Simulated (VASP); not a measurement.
# Be3PbN (Pm-3m) in VASP: a series of runs, part 2 of 2

VASP 6.6.1. The steps go on from the part before.

## 4. Relaxation of cell and atoms, PBEsol

INCAR

```
SYSTEM = Be3PbN
ALGO     = Normal         ! electronic algorithm
EDIFF    = 1E-6           ! SCF threshold, eV
EDIFFG   = -0.01          ! ionic threshold
ENCUT    = 600            ! plane-wave cutoff, eV
GGA      = PS             ! functional
IBRION   = 2              ! ionic algorithm
ISIF     = 3              ! what is computed and relaxed
ISMEAR   = 0              ! smearing method
LASPH    = .True.         ! aspherical terms in the spheres
LCHARG   = .False.        ! write CHGCAR
LREAL    = .False.        ! projectors in reciprocal space
LWAVE    = .False.        ! write WAVECAR
NELM     = 80             ! most SCF steps
NSW      = 80             ! ionic steps
PREC     = Accurate       ! precision mode
SIGMA    = 0.1            ! smearing width, eV
```

KPOINTS

```
k-points
0
Gamma
  10 10 10
  0 0 0
```

POSCAR

```
Be3PbN
1.0
    3.7629319054      0.0000000000      0.0000000000
    0.0000000000      3.7629319054      0.0000000000
    0.0000000000      0.0000000000      3.7629319054
Be Pb N
3 1 1
Direct
    0.0000000000      0.5000000000      0.5000000000
    0.5000000000      0.0000000000      0.5000000000
    0.5000000000      0.5000000000      0.0000000000
    0.0000000000      0.0000000000      0.0000000000
    0.5000000000      0.5000000000      0.5000000000
```

Potentials or basis: VASP PAW PBE potentials, release 64 (Be, Pb_d, N).

The run is started by

```bash
> cat potpaw_PBE.64/Be/POTCAR potpaw_PBE.64/Pb_d/POTCAR potpaw_PBE.64/N/POTCAR > POTCAR
> mpirun -np 1 vasp_std > vasp.out
```

OUTCAR:

```text
SYSTEM = Be3PbN
   EDIFF = 1E-6
   EDIFFG = -0.01
   ENCUT = 600
   GGA = PS
   IBRION = 2
   ISIF = 3
   ISMEAR = 0
   LASPH = .True.
   LREAL = .False.
   NELM = 80
   NSW = 80
   PREC = Accurate

 ion  position               nearest neighbor table
   1  0.000  0.500  0.500-   5 1.88   5 1.88   4 2.66   4 2.66   4 2.66   4 2.66
   2  0.500  0.000  0.500-   5 1.88   5 1.88   4 2.66   4 2.66   4 2.66   4 2.66
   3  0.500  0.500  0.000-   5 1.88   5 1.88   4 2.66   4 2.66   4 2.66   4 2.66
   4  0.000  0.000  0.000-   1 2.66   2 2.66   3 2.66   1 2.66   2 2.66   1 2.66   3 2.66   1 2.66
                             2 2.66   3 2.66   2 2.66   3 2.66
   5  0.500  0.500  0.500-   1 1.88   2 1.88   3 1.88   3 1.88   2 1.88   1 1.88

  LATTYP: Found a simple cubic cell.
 ALAT       =     3.7629319054

  Lattice vectors:

 A1 = (   3.7629319054,   0.0000000000,   0.0000000000)
 A2 = (   0.0000000000,   3.7629319054,   0.0000000000)
 A3 = (   0.0000000000,   0.0000000000,   3.7629319054)

Analysis of symmetry for initial positions (statically):
=====================================================================
 Subroutine PRICEL returns:
 Original cell was already a primitive cell.

 Routine SETGRP: Setting up the symmetry group for a
 simple cubic supercell.

 Subroutine GETGRP returns: Found 48 space group operations
 (whereof 48 operations were pure point group operations)
 out of a pool of 48 trial point group operations.

The static configuration has the point symmetry O_h .

Analysis of symmetry for dynamics (positions and initial velocities):
=====================================================================
 Subroutine PRICEL returns:
 Original cell was already a primitive cell.

 Routine SETGRP: Setting up the symmetry group for a
 simple cubic supercell.

 Subroutine GETGRP returns: Found 48 space group operations
 (whereof 48 operations were pure point group operations)
 out of a pool of 48 trial point group operations.

The dynamic configuration has the point symmetry O_h .

 Subroutine INISYM returns: Found 48 space group operations
 (whereof 48 operations are pure point group operations),
 and found     1 'primitive' translations

----------------------------------------------------------------------------------------

                                     Primitive cell

  volume of cell :      53.2818

  direct lattice vectors                    reciprocal lattice vectors
     3.762931905  0.000000000  0.000000000     0.265750225  0.000000000  0.000000000
     0.000000000  3.762931905  0.000000000     0.000000000  0.265750225  0.000000000
     0.000000000  0.000000000  3.762931905     0.000000000  0.000000000  0.265750225

  length of vectors
     3.762931905  3.762931905  3.762931905     0.265750225  0.265750225  0.265750225

  position of ions in fractional coordinates (direct lattice)
     0.000000000  0.500000000  0.500000000
     0.500000000  0.000000000  0.500000000
     0.500000000  0.500000000  0.000000000
     0.000000000  0.000000000  0.000000000
     0.500000000  0.500000000  0.500000000

  ion indices of the primitive-cell ions
   primitive index   ion index
[... 57 lines left out ...]
  0.300000  0.100000  0.100000     24.000000
 [... further k-points ...]
   k-points           NKPTS =     56   k-points in BZ     NKDIM =     56   number of bands    NBANDS=     16
   number of dos      NEDOS =    301   number of ions     NIONS =      5
   total plane-waves  NPLWV =  27000
   dimension x,y,z NGX =    30 NGY =   30 NGZ =   30
   dimension x,y,z NGXF=    60 NGYF=   60 NGZF=   60
   ions per type =               3   1   1
   NGX,Y,Z   is equivalent  to a cutoff of  13.25, 13.25, 13.25 a.u.
   NGXF,Y,Z  is equivalent  to a cutoff of  26.51, 26.51, 26.51 a.u.
 SYSTEM =  Be3PbN
   PREC   = accura    normal or accurate (medium, high low for compatibility)
   ISTART =      0    job   : 0-new  1-cont  2-samecut
   ICHARG =      2    charge: 1-file 2-atom 10-const
   ISPIN  =      1    spin polarized calculation?
   LNONCOLLINEAR =      F non collinear calculations
   LSORBIT =      F    spin-orbit coupling
   LASPH  =      T    aspherical Exc in radial PAW
   ENCUT  =  600.0 eV  44.10 Ry    6.64 a.u.   7.52  7.52  7.52*2*pi/ulx,y,z
   NELM   =     80;   NELMIN=  2; NELMDL= -5     # of ELM steps
   EDIFF  = 0.1E-05   stopping-criterion for ELM
   LREAL  =      F    real-space projection
   EDIFFG = -.1E-01   stopping-criterion for IOM
   NSW    =     80    number of steps for IOM
   IBRION =      2    ionic relax: 0-MD 1-quasi-New 2-CG
   NFREE  =      1    steps in history (QN), initial steepest desc. (CG)
   ISIF   =      3    stress and relaxation
   ISYM   =      2    0-nonsym 1-usesym 2-fastsym
   POTIM  = 0.5000    time-step for ionic-motion
   TEBEG  =    0.0;   TEEND  =   0.0 temperature during run
   PSTRESS=    0.0 pullay stress
   NELECT =      25.0000    total number of electrons
   NUPDOWN=      -1.0000    fix difference up-down
   EMIN   =  10.00;   EMAX   =-10.00  energy-range for DOS
   EFERMI =   0.00;   METHOD = LEGACY
   ISMEAR =     0;   SIGMA  =   0.10  broadening in eV -4-tet -1-fermi 0-gaus
   EFERMI_NEDOS =   21; number of points for ismear=-14 and -15
   IALGO  =     38    algorithm
   IMIX   =      4    mixing-type and parameters
     AMIX     =   0.40;   BMIX     =  1.00
     AMIX_MAG =   1.60;   BMIX_MAG =  1.00
  volume/ion in A,a.u.               =      10.66        71.91
  Fermi-wavevector in a.u.,A,eV,Ry     =   1.272121  2.403960 22.018203  1.618292
  Thomas-Fermi vector in A             =   2.405017
   LORBIT       =      0    0 simple, 1 ext, 2 COOP (PROOUT), +10 PAW based schemes
   GGA     = PS    functional components
   LHFCALC =     F    Hartree Fock is set to
   AEXX    =    0.0000 exact exchange contribution
   IVDW    =     0    specifies the selected vdW correction
   LEPSILON=     F    determine dielectric tensor
   LRPA    =     F    only Hartree local field effects (RPA)
 conjugate gradient relaxation of ions
 non-spin polarized calculation
 Gauss-broadening in eV      SIGMA  =   0.10
  energy-cutoff  :      600.00
  volume of cell :       53.28
 maximum number of plane-waves:      1806
   NGX = 15   NGY = 15   NGZ = 15

--------------------------------------- Ionic step        1  -------------------------------------------

 number of electron      25.0000007 magnetization

 Free energy of the ion-electron system (eV)
  ---------------------------------------------------
  ext. energy  EPLUGINS =         0.00000000
  ---------------------------------------------------
  free energy    TOTEN  =       -23.15672995 eV

  energy without entropy =      -23.14949769  energy(sigma->0) =      -23.15311382

------------------------ aborting loop because EDIFF is reached ----------------------------------------

  FORCE on cell =-STRESS in cart. coord.  units (eV):
  Direction    XX          YY          ZZ          XY          YZ          ZX
  --------------------------------------------------------------------------------------
  -------------------------------------------------------------------------------------
  Total        1.2609052      1.2609052      1.2609052      0.0000000      0.0000000      0.0000000
  in kB       37.9152519     37.9152519     37.9152519      0.0000000      0.0000000      0.0000000
  external PRESSURE =      37.9152519 kB  Pullay stress =       0.0000000 kB
[... 65 lines left out ...]
--------------------------------------- Ionic step        3  -------------------------------------------

 number of electron      25.0000006 magnetization

 Free energy of the ion-electron system (eV)
  ---------------------------------------------------
  ext. energy  EPLUGINS =         0.00000000
  ---------------------------------------------------
  free energy    TOTEN  =       -23.17494435 eV

  energy without entropy =      -23.16769820  energy(sigma->0) =      -23.17132128

 E-fermi :   8.7114     XC(G=0): -11.2710

 val. band max:        8.7037179169   @ k =   0.1000   0.1000   0.0000
 cond. band min:       8.7499052969   @ k =   0.5000   0.1000   0.1000
 fundamental gap:      0.0461873800
 Fermi energy:         8.7114423832

 k-point     1 :       0.0000    0.0000    0.0000
  band No.  band energies     occupation
      1      -8.3839      2.00000
      2      -8.3839      2.00000
      3      -8.2415      2.00000
      4      -8.2415      2.00000
      5      -8.2415      2.00000
      6      -7.5641      2.00000
[... 433 lines left out ...]
      3      -8.3015      2.00000
      4      -8.2764      2.00000
      5      -8.2526      2.00000
      6      -7.1728      2.00000
[... 8 lines left out ...]
     15      12.0666      0.00000
     16      12.3188      0.00000

 [... further k-points ...]

------------------------ aborting loop because EDIFF is reached ----------------------------------------

  FORCE on cell =-STRESS in cart. coord.  units (eV):
  Direction    XX          YY          ZZ          XY          YZ          ZX
  --------------------------------------------------------------------------------------
  -------------------------------------------------------------------------------------
  Total        0.0009627      0.0009627      0.0009627     -0.0000000      0.0000000      0.0000000
  in kB        0.0281180      0.0281180      0.0281180     -0.0000000      0.0000000      0.0000000
  external PRESSURE =       0.0281180 kB  Pullay stress =       0.0000000 kB
[... 20 lines left out ...]
  FREE ENERGIE OF THE ION-ELECTRON SYSTEM (eV)
  ---------------------------------------------------
  free  energy   TOTEN  =       -23.1749443546 eV

  energy  without entropy=      -23.1676982043  energy(sigma->0) =      -23.17132128

 reached required accuracy - stopping structural energy minimisation
```

It took 57 s on 1 thread of Oxide Virtual Turin-like, shared host; peak memory 0.19 GiB.

What came out:

```
Free energy                           : -23.1749 eV
Relaxed volume                        : 10.97 Å³/atom
Relaxed cell                          : a = 3.800 Å, b = 3.800 Å, c = 3.800 Å, α = 90.00°, β = 90.00°, γ = 90.00°
Space group after relaxing (to 0.1 Å) : Pm-3m (No. 221)
Energy gained by relaxing             : 3.6 meV/atom
Ionic steps                           : 3
Pressure after relaxing               : 0.0 GPa
Band gap on the k mesh                : zero (an odd number of electrons rules out a gap without spin polarisation)
```

The path:
```tsv
step	energy change (eV)	largest force (eV/Å)	pressure (GPa)	volume (Å³)
1	0.0000	0.0000	3.79	53.28
2	-0.0171	0.0000	-0.86	55.25
3	-0.0182	0.0000	0.00	54.86
```

Final structure:
```yaml
crystal:
  lattice:
    - [3.79965, 0.00000, 0.00000]
    - [0.00000, 3.79965, 0.00000]
    - [0.00000, 0.00000, 3.79965]
  atoms:
    - { symbol: Be, position: [0.00000, 0.50000, 0.50000] }
    - { symbol: Be, position: [0.50000, 0.00000, 0.50000] }
    - { symbol: Be, position: [0.50000, 0.50000, 0.00000] }
    - { symbol: Pb, position: [0.00000, 0.00000, 0.00000] }
    - { symbol: N, position: [0.50000, 0.50000, 0.50000] }
```

Caveat: the PAW data sets were made with another functional, which shifts forces and pressure a little; spin-orbit coupling is left out, which moves the levels of the heavy elements.

## 5. Summary

```tsv
task	cell	k mesh	cutoff (eV)	gap on the mesh (eV)	pressure (GPa)
single point	a = 3.763 Å, 5 atoms	6 × 6 × 6	520	none	3.8
single point	a = 3.798 Å, 5 atoms	10 × 10 × 10	520	none	0.2
relaxation of cell and atoms	relaxed from a = 3.763 Å, 5 atoms	10 × 10 × 10	600	none	0.0
```

Alike in all rows: level PBEsol; potentials or basis VASP PAW PBE potentials, release 64 (Be, Pb_d, N); no spin polarisation; smearing gaussian 0.1 eV.

Caveats: the PAW data sets were made with another functional, which shifts forces and pressure a little; spin-orbit coupling is left out, which moves the levels of the heavy elements; the cell stands under pressure (at least some runs).

Absolute energies hang on the potentials; compare differences alone.

The gap in the log of VASP goes by the Fermi energy; the results here count the filled bands.